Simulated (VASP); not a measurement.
# A VASP study of BiPO4 (r2SCAN): structure first, properties next, part 4 of 5

What structure does BiPO4 take at this level, and what are its properties? The start is a computed cell from the Materials Project.

VASP 6.6.1; r2SCAN; plane waves and PAW (Bi_d, P, O).

So far, gap on the k-mesh (eV): step 2 (relaxing cell and atoms (r2SCAN)) 4.58; step 5 (density of states (r2SCAN)) 4.47.

### Step 6. Field gradients at the nuclei (r2SCAN)

Field gradients probe how far the charge around each nucleus departs from cubic symmetry; LASPH keeps the non-spherical terms inside the spheres.

Contents of INCAR:

```
SYSTEM = BiPO4
PREC = Accurate
ENCUT = 520
EDIFF = 1E-07
NELM = 100
ISMEAR = 0
SIGMA = 0.05
LREAL = .FALSE.
ALGO = Normal
METAGGA = R2SCAN
LASPH = .TRUE.
NBANDS = 56
LORBIT = 11
LWAVE = .FALSE.
LCHARG = .FALSE.
KPAR = 8
LEFG = .TRUE.
```

Contents of POSCAR:

```
BiPO4
1.0
    4.7344267995      0.0000000000      0.0079846223
    0.0000000000      7.1869215062      0.0000000000
   -0.4378036608      0.0000000000      4.7140852845
Bi P O
2 2 8
Direct
    0.8667411071      0.2500000000      0.8647137891
    0.1332588929      0.7500000000      0.1352862109
    0.3446782425      0.2500000000      0.3410283785
    0.6553217575      0.7500000000      0.6589716215
    0.1916799122      0.4175712497      0.1885863219
    0.6875040326      0.7500000000      0.3402228069
    0.8083200878      0.9175712497      0.8114136781
    0.8083200878      0.5824287503      0.8114136781
    0.1916799122      0.0824287503      0.1885863219
    0.3124959674      0.2500000000      0.6597771931
    0.6632187432      0.2500000000      0.3068349532
    0.3367812568      0.7500000000      0.6931650468
```

Contents of KPOINTS:

```
Automatic mesh
0
Gamma
5 3 5
0 0 0
```

The projector-augmented-wave data sets are Bi_d, P and O (PBE family, release 64).

Command:

```console
> mpirun -np 8 vasp_std
```

What it wrote:

```text
[... set-up lines as in an earlier step ...]
 entering main loop
       N       E                     dE             d eps       ncg     rms          rms(c)
DAV:   1     0.947498061715E+03    0.94750E+03   -0.45411E+04  2912   0.179E+03
DAV:   2    -0.774480817686E+02   -0.10249E+04   -0.97284E+03  3176   0.501E+02
DAV:   3    -0.237646263749E+03   -0.16020E+03   -0.15684E+03  3216   0.207E+02
DAV:   4    -0.246472032940E+03   -0.88258E+01   -0.87317E+01  3568   0.512E+01
DAV:   5    -0.246834974612E+03   -0.36294E+00   -0.36247E+00  4040   0.106E+01    0.343E+01
DAV:   6    -0.207261925942E+03    0.39573E+02   -0.26705E+01  4272   0.432E+01    0.181E+01
DAV:   7    -0.207933219044E+03   -0.67129E+00   -0.75631E+00  4096   0.155E+01    0.524E+00
DAV:   8    -0.208031078521E+03   -0.97859E-01   -0.11316E+00  3592   0.713E+00    0.257E+00
DAV:   9    -0.208060455037E+03   -0.29377E-01   -0.18752E-01  3800   0.288E+00    0.568E-01
DAV:  10    -0.208063738274E+03   -0.32832E-02   -0.22068E-02  3464   0.761E-01    0.396E-01
DAV:  11    -0.208064307433E+03   -0.56916E-03   -0.64581E-03  4240   0.572E-01    0.124E-01
DAV:  12    -0.208064229003E+03    0.78430E-04   -0.14734E-03  4160   0.281E-01    0.120E-01
DAV:  13    -0.208064264375E+03   -0.35372E-04   -0.20696E-04  3808   0.964E-02    0.174E-02
DAV:  14    -0.208064265142E+03   -0.76698E-06   -0.20673E-05  3792   0.249E-02    0.164E-02
DAV:  15    -0.208064265906E+03   -0.76416E-06   -0.52905E-06  3824   0.132E-02    0.673E-03
DAV:  16    -0.208064266050E+03   -0.14328E-06   -0.38579E-06  3904   0.126E-02    0.280E-03
DAV:  17    -0.208064265985E+03    0.64178E-07   -0.34167E-07  2968   0.341E-03
ion   1
     0.0000000     0.0000000     0.0000000    -0.4585684     0.0007730    -0.7029443
     0.0000690     0.0000000     0.0000000    -0.4585684     0.0007730    -0.7029443
     0.0000950     0.0000000     0.0000000    -0.4585684     0.0007730    -0.7029443
     0.0001308     0.0000000     0.0000000    -0.4585684     0.0007730    -0.7029443
     0.0001801     0.0000000     0.0000000    -0.4585683     0.0007730    -0.7029442

     0.0000000    -0.0000000     0.0000000    30.4351920     2.6237075    41.3788344
     0.0000690    -0.0000000     0.0000000    30.3598689     2.6198774    41.2722860
     0.0000950    -0.0000000     0.0000000    30.3242848     2.6181071    41.2218632
     0.0001308    -0.0000000     0.0000000    30.2702512     2.6154427    41.1452442
     0.0001801    -0.0000000     0.0000000    30.1885657     2.6114504    41.0293358

ion   2
     0.0000000     0.0000000     0.0000000    -0.4585684     0.0007730    -0.7029443
     0.0000690     0.0000000     0.0000000    -0.4585684     0.0007730    -0.7029443
     0.0000950     0.0000000     0.0000000    -0.4585684     0.0007730    -0.7029443
     0.0001308     0.0000000     0.0000000    -0.4585684     0.0007730    -0.7029443
     0.0001801     0.0000000     0.0000000    -0.4585683     0.0007730    -0.7029442

     0.0000000    -0.0000000     0.0000000    30.4351920     2.6237075    41.3788344
     0.0000690    -0.0000000     0.0000000    30.3598689     2.6198774    41.2722860
     0.0000950    -0.0000000     0.0000000    30.3242848     2.6181071    41.2218632
     0.0001308    -0.0000000     0.0000000    30.2702512     2.6154427    41.1452442
     0.0001801    -0.0000000     0.0000000    30.1885657     2.6114504    41.0293358

ion   3
     0.0000000    -0.0000000    -0.0000000     1.2216269     0.7813193     1.8826353
     0.0000365    -0.0000000    -0.0000000     1.2216269     0.7813193     1.8826353
     0.0000503    -0.0000000    -0.0000000     1.2216269     0.7813193     1.8826353
     0.0000692    -0.0000000    -0.0000000     1.2216269     0.7813193     1.8826353
     0.0000953    -0.0000000    -0.0000000     1.2216269     0.7813193     1.8826353

     0.0000000    -0.0000000    -0.0000000     7.9258717    -0.2992774    12.7925827
     0.0000365    -0.0000000    -0.0000000     7.9258557    -0.2992744    12.7925567
     0.0000503    -0.0000000    -0.0000000     7.9258460    -0.2992726    12.7925408
     0.0000692    -0.0000000    -0.0000000     7.9258297    -0.2992696    12.7925142
     0.0000953    -0.0000000    -0.0000000     7.9258028    -0.2992645    12.7924704

ion   4
     0.0000000    -0.0000000    -0.0000000     1.2216269     0.7813193     1.8826353
     0.0000365    -0.0000000    -0.0000000     1.2216269     0.7813193     1.8826353
     0.0000503    -0.0000000    -0.0000000     1.2216269     0.7813193     1.8826353
     0.0000692    -0.0000000    -0.0000000     1.2216269     0.7813193     1.8826353
     0.0000953    -0.0000000    -0.0000000     1.2216269     0.7813193     1.8826353

     0.0000000    -0.0000000    -0.0000000     7.9258717    -0.2992774    12.7925827
     0.0000365    -0.0000000    -0.0000000     7.9258557    -0.2992744    12.7925567
     0.0000503    -0.0000000    -0.0000000     7.9258460    -0.2992726    12.7925408
     0.0000692    -0.0000000    -0.0000000     7.9258297    -0.2992696    12.7925142
     0.0000953    -0.0000000    -0.0000000     7.9258028    -0.2992645    12.7924704

ion   5
     0.0000000     6.7290656     7.2196619     3.1762886   -13.3749059     8.0017578
     0.0000293     6.7290655     7.2196618     3.1762885   -13.3749058     8.0017577
     0.0000403     6.7290654     7.2196618     3.1762885   -13.3749057     8.0017577
     0.0000555     6.7290653     7.2196617     3.1762885   -13.3749055     8.0017575
     0.0000765     6.7290651     7.2196614     3.1762884   -13.3749051     8.0017573

     0.0000000    25.3211211    27.2754577    11.3098377   -43.3581247    27.6632319
     0.0000293    25.3211141    27.2754500    11.3098346   -43.3581133    27.6632244
     0.0000403    25.3211093    27.2754449    11.3098325   -43.3581057    27.6632194
     0.0000555    25.3211013    27.2754363    11.3098290   -43.3580928    27.6632109
     0.0000765    25.3210878    27.2754217    11.3098231   -43.3580710    27.6631966

ion   6
     0.0000000     0.0000000     0.0000000   -11.9991179     5.6110933    -9.7653111
     0.0000293     0.0000000     0.0000000   -11.9991178     5.6110933    -9.7653110
     0.0000403     0.0000000     0.0000000   -11.9991177     5.6110932    -9.7653109
     0.0000555     0.0000000     0.0000000   -11.9991175     5.6110931    -9.7653108
     0.0000765     0.0000000     0.0000000   -11.9991171     5.6110930    -9.7653106

     0.0000000     0.0000000     0.0000000   -45.1265850    20.1326613   -29.7702677
     0.0000293     0.0000000     0.0000000   -45.1265724    20.1326558   -29.7702602
     0.0000403     0.0000000     0.0000000   -45.1265640    20.1326521   -29.7702551
     0.0000555     0.0000000     0.0000000   -45.1265496    20.1326458   -29.7702464
     0.0000765     0.0000000     0.0000000   -45.1265255    20.1326353   -29.7702319

ion   7
     0.0000000    -6.7290656    -7.2196619     3.1762886   -13.3749059     8.0017578
     0.0000293    -6.7290655    -7.2196618     3.1762885   -13.3749058     8.0017577
     0.0000403    -6.7290654    -7.2196618     3.1762885   -13.3749057     8.0017577
     0.0000555    -6.7290653    -7.2196617     3.1762885   -13.3749055     8.0017575
     0.0000765    -6.7290651    -7.2196614     3.1762884   -13.3749051     8.0017573

     0.0000000   -25.3211211   -27.2754577    11.3098377   -43.3581247    27.6632319
     0.0000293   -25.3211141   -27.2754500    11.3098346   -43.3581133    27.6632244
     0.0000403   -25.3211093   -27.2754449    11.3098325   -43.3581057    27.6632194
     0.0000555   -25.3211013   -27.2754363    11.3098290   -43.3580928    27.6632109
     0.0000765   -25.3210878   -27.2754217    11.3098231   -43.3580710    27.6631966

ion   8
     0.0000000     6.7290656     7.2196619     3.1762886   -13.3749059     8.0017578
     0.0000293     6.7290655     7.2196618     3.1762885   -13.3749058     8.0017577
     0.0000403     6.7290654     7.2196618     3.1762885   -13.3749057     8.0017577
     0.0000555     6.7290653     7.2196617     3.1762885   -13.3749055     8.0017575
     0.0000765     6.7290651     7.2196614     3.1762884   -13.3749051     8.0017573

     0.0000000    25.3211211    27.2754577    11.3098377   -43.3581247    27.6632319
     0.0000293    25.3211141    27.2754500    11.3098346   -43.3581133    27.6632244
     0.0000403    25.3211093    27.2754449    11.3098325   -43.3581057    27.6632194
     0.0000555    25.3211013    27.2754363    11.3098290   -43.3580928    27.6632109
     0.0000765    25.3210878    27.2754217    11.3098231   -43.3580710    27.6631966

ion   9
     0.0000000    -6.7290656    -7.2196619     3.1762886   -13.3749059     8.0017578
     0.0000293    -6.7290655    -7.2196618     3.1762885   -13.3749058     8.0017577
     0.0000403    -6.7290654    -7.2196618     3.1762885   -13.3749057     8.0017577
     0.0000555    -6.7290653    -7.2196617     3.1762885   -13.3749055     8.0017575
     0.0000765    -6.7290651    -7.2196614     3.1762884   -13.3749051     8.0017573

     0.0000000   -25.3211211   -27.2754577    11.3098377   -43.3581247    27.6632319
     0.0000293   -25.3211141   -27.2754500    11.3098346   -43.3581133    27.6632244
     0.0000403   -25.3211093   -27.2754449    11.3098325   -43.3581057    27.6632194
     0.0000555   -25.3211013   -27.2754363    11.3098290   -43.3580928    27.6632109
     0.0000765   -25.3210878   -27.2754217    11.3098231   -43.3580710    27.6631966

ion  10
     0.0000000     0.0000000     0.0000000   -11.9991179     5.6110933    -9.7653111
     0.0000293     0.0000000     0.0000000   -11.9991178     5.6110933    -9.7653110
     0.0000403     0.0000000     0.0000000   -11.9991177     5.6110932    -9.7653109
     0.0000555     0.0000000     0.0000000   -11.9991175     5.6110931    -9.7653108
     0.0000765     0.0000000     0.0000000   -11.9991171     5.6110930    -9.7653106

     0.0000000     0.0000000     0.0000000   -45.1265850    20.1326613   -29.7702677
     0.0000293     0.0000000     0.0000000   -45.1265724    20.1326558   -29.7702602
     0.0000403     0.0000000     0.0000000   -45.1265640    20.1326521   -29.7702551
     0.0000555     0.0000000     0.0000000   -45.1265496    20.1326458   -29.7702464
     0.0000765     0.0000000     0.0000000   -45.1265255    20.1326353   -29.7702319

ion  11
     0.0000000     0.0000000    -0.0000000    -1.8292191     4.9844246   -15.8261572
     0.0000293     0.0000000    -0.0000000    -1.8292191     4.9844245   -15.8261570
     0.0000403     0.0000000    -0.0000000    -1.8292191     4.9844245   -15.8261569
     0.0000555     0.0000000    -0.0000000    -1.8292191     4.9844244   -15.8261566
     0.0000765     0.0000000    -0.0000000    -1.8292191     4.9844243   -15.8261562

     0.0000000     0.0000000    -0.0000000    -0.9521548    16.8667548   -55.8336682
     0.0000293     0.0000000    -0.0000000    -0.9521551    16.8667503   -55.8336530
     0.0000403     0.0000000    -0.0000000    -0.9521553    16.8667473   -55.8336428
     0.0000555     0.0000000    -0.0000000    -0.9521557    16.8667422   -55.8336255
     0.0000765     0.0000000    -0.0000000    -0.9521564    16.8667335   -55.8335964

ion  12
     0.0000000     0.0000000    -0.0000000    -1.8292191     4.9844246   -15.8261572
     0.0000293     0.0000000    -0.0000000    -1.8292191     4.9844245   -15.8261570
     0.0000403     0.0000000    -0.0000000    -1.8292191     4.9844245   -15.8261569
     0.0000555     0.0000000    -0.0000000    -1.8292191     4.9844244   -15.8261566
     0.0000765     0.0000000    -0.0000000    -1.8292191     4.9844243   -15.8261562

     0.0000000     0.0000000    -0.0000000    -0.9521548    16.8667548   -55.8336682
     0.0000293     0.0000000    -0.0000000    -0.9521551    16.8667503   -55.8336530
     0.0000403     0.0000000    -0.0000000    -0.9521553    16.8667473   -55.8336428
     0.0000555     0.0000000    -0.0000000    -0.9521557    16.8667422   -55.8336255
     0.0000765     0.0000000    -0.0000000    -0.9521564    16.8667335   -55.8335964

   1 F= -.20806427E+03 E0= -.20806427E+03  d E =-.108286E-14
```

Wall time 73 s (8 MPI ranks of Intel Xeon 6975P-C (Granite Rapids), shared host); peak memory 3.1 GiB.

Parts of OUTCAR (step 6):

```text
   NELECT =      88.0000    total number of electrons

 E-fermi :   3.6828

 k-point     1 :       0.0000    0.0000    0.0000
  band No.  band energies     occupation
    ...
     40       1.9924      2.00000
     41       2.0860      2.00000
     42       2.3011      2.00000
     43       2.3755      2.00000
     44       2.5294      2.00000
     45       8.8812      0.00000
     46       9.7432      0.00000
     47       9.9363      0.00000
     48      10.0054      0.00000
     49      10.3540      0.00000
    ...

  Total        0.0531720     -0.0590089      0.0419937      0.0000000      0.0000000      0.0066222
  in kB        0.5310288     -0.5893217      0.4193914      0.0000000      0.0000000      0.0661357
  external PRESSURE =       0.1203661 kB  Pullay stress =       0.0000000 kB

 POSITION                                       TOTAL-FORCE (eV/Angst)
 -----------------------------------------------------------------------------------
      3.72495      1.79673      4.08326        -0.007030      0.000000     -0.007078
      0.57168      5.39019      0.63881         0.007030     -0.000000      0.007078
      1.48255      1.79673      1.61039        -0.000640      0.000000      0.001702
      2.81407      5.39019      3.11168         0.000640     -0.000000     -0.001702
      0.82493      3.00105      0.89054        -0.004642     -0.001769     -0.001278
      3.10599      5.39019      1.60933        -0.001950      0.000000     -0.002412
      3.47169      6.59451      3.83153         0.004642     -0.001769      0.001278
      3.47169      4.18587      3.83153         0.004642      0.001769      0.001278
      0.82493      0.59241      0.89054        -0.004642      0.001769     -0.001278
      1.19064      1.79673      3.11274         0.001950      0.000000      0.002412
      3.00563      1.79673      1.45174         0.000835      0.000000     -0.006100
      1.29100      5.39019      3.27033        -0.000835      0.000000      0.006100
 -----------------------------------------------------------------------------------
    total drift:                               -0.000000     -0.000000     -0.000000

  FREE ENERGIE OF THE ION-ELECTRON SYSTEM (eV)
  ---------------------------------------------------
  free  energy   TOTEN  =      -208.0642659854 eV

  energy  without entropy=     -208.0642659854  energy(sigma->0) =     -208.06426599

 Electric field gradients after diagonalization (V/A^2)
 (convention: |V_zz| > |V_xx| > |V_yy|)
----------------------------------------------------------------------
 ion       V_xx      V_yy      V_zz     asymmetry (V_yy - V_xx)/ V_zz
----------------------------------------------------------------------
   1     -38.959   -25.339    64.298       0.212
   2     -38.959   -25.339    64.298       0.212
   3     -10.707    -7.715    18.422       0.162
   4     -10.707    -7.715    18.422       0.162
   5     -71.967   -11.421    83.387       0.726
   6     -66.920    -7.952    74.872       0.788
   7     -71.967   -11.421    83.387       0.726
   8     -71.967   -11.421    83.387       0.726
   9     -71.967   -11.421    83.387       0.726
  10     -66.920    -7.952    74.872       0.788
  11     -67.532    -8.041    75.572       0.787
  12     -67.532    -8.041    75.572       0.787
----------------------------------------------------------------------

[... 10 parts as in an earlier step ...]

[... 7 further parts left out ...]
```

This step gave:

```yaml
scf_cycles: 17
bands: 56
irreducible_k_points: 26
free_energy_toten: -208.0643 eV
fermi_energy: 3.683 eV
pressure: 0.01204 GPa
valence_top_at_k: -0.4, 0.3333, 0.2
conduction_bottom_at_k: 0.4, 0, 0
least_direct_gap_at_k: 0.4, 0.3333, 0
gap_on_the_k_mesh: 4.579 eV
least_direct_gap_on_the_k_mesh: 4.917 eV
```

Electric field gradients, by row:

```csv
atom,Vxx (V/Å²),Vyy (V/Å²),Vzz (V/Å²),asymmetry
Bi1,-38.96,-25.34,64.3,0.212
Bi2,-38.96,-25.34,64.3,0.212
P3,-10.71,-7.715,18.42,0.162
P4,-10.71,-7.715,18.42,0.162
O5,-71.97,-11.42,83.39,0.726
O6,-66.92,-7.952,74.87,0.788
O7,-71.97,-11.42,83.39,0.726
O8,-71.97,-11.42,83.39,0.726
O9,-71.97,-11.42,83.39,0.726
O10,-66.92,-7.952,74.87,0.788
O11,-67.53,-8.041,75.57,0.787
O12,-67.53,-8.041,75.57,0.787
```

The largest gradient, 83.39 V/Å², sits on O5 and like sites; times the quadrupole moment of a nucleus that has one, it gives the coupling that NMR and NQR see.

(Part 4 of 5 ends here.)

[Lines on the potential files, build, host, timing and source positions are cut from VASP's logs without a mark.]

[Logs are printed without paths, hosts, clocks, repeated set-up lines and the standing remarks that a program may print on its own settings, such as how far it seeks lower states.]

[Hosts, paths, dates, database ids (printed as entryN), source tags and the programs' standing remarks are cut or masked in the printed files.]

[A measured line is paired with the nearest computed mode of its activity, which favours agreement.]

[In band tables of VASP the shares of atoms and orbitals are scaled to a sum of 1 inside the atoms' spheres.]
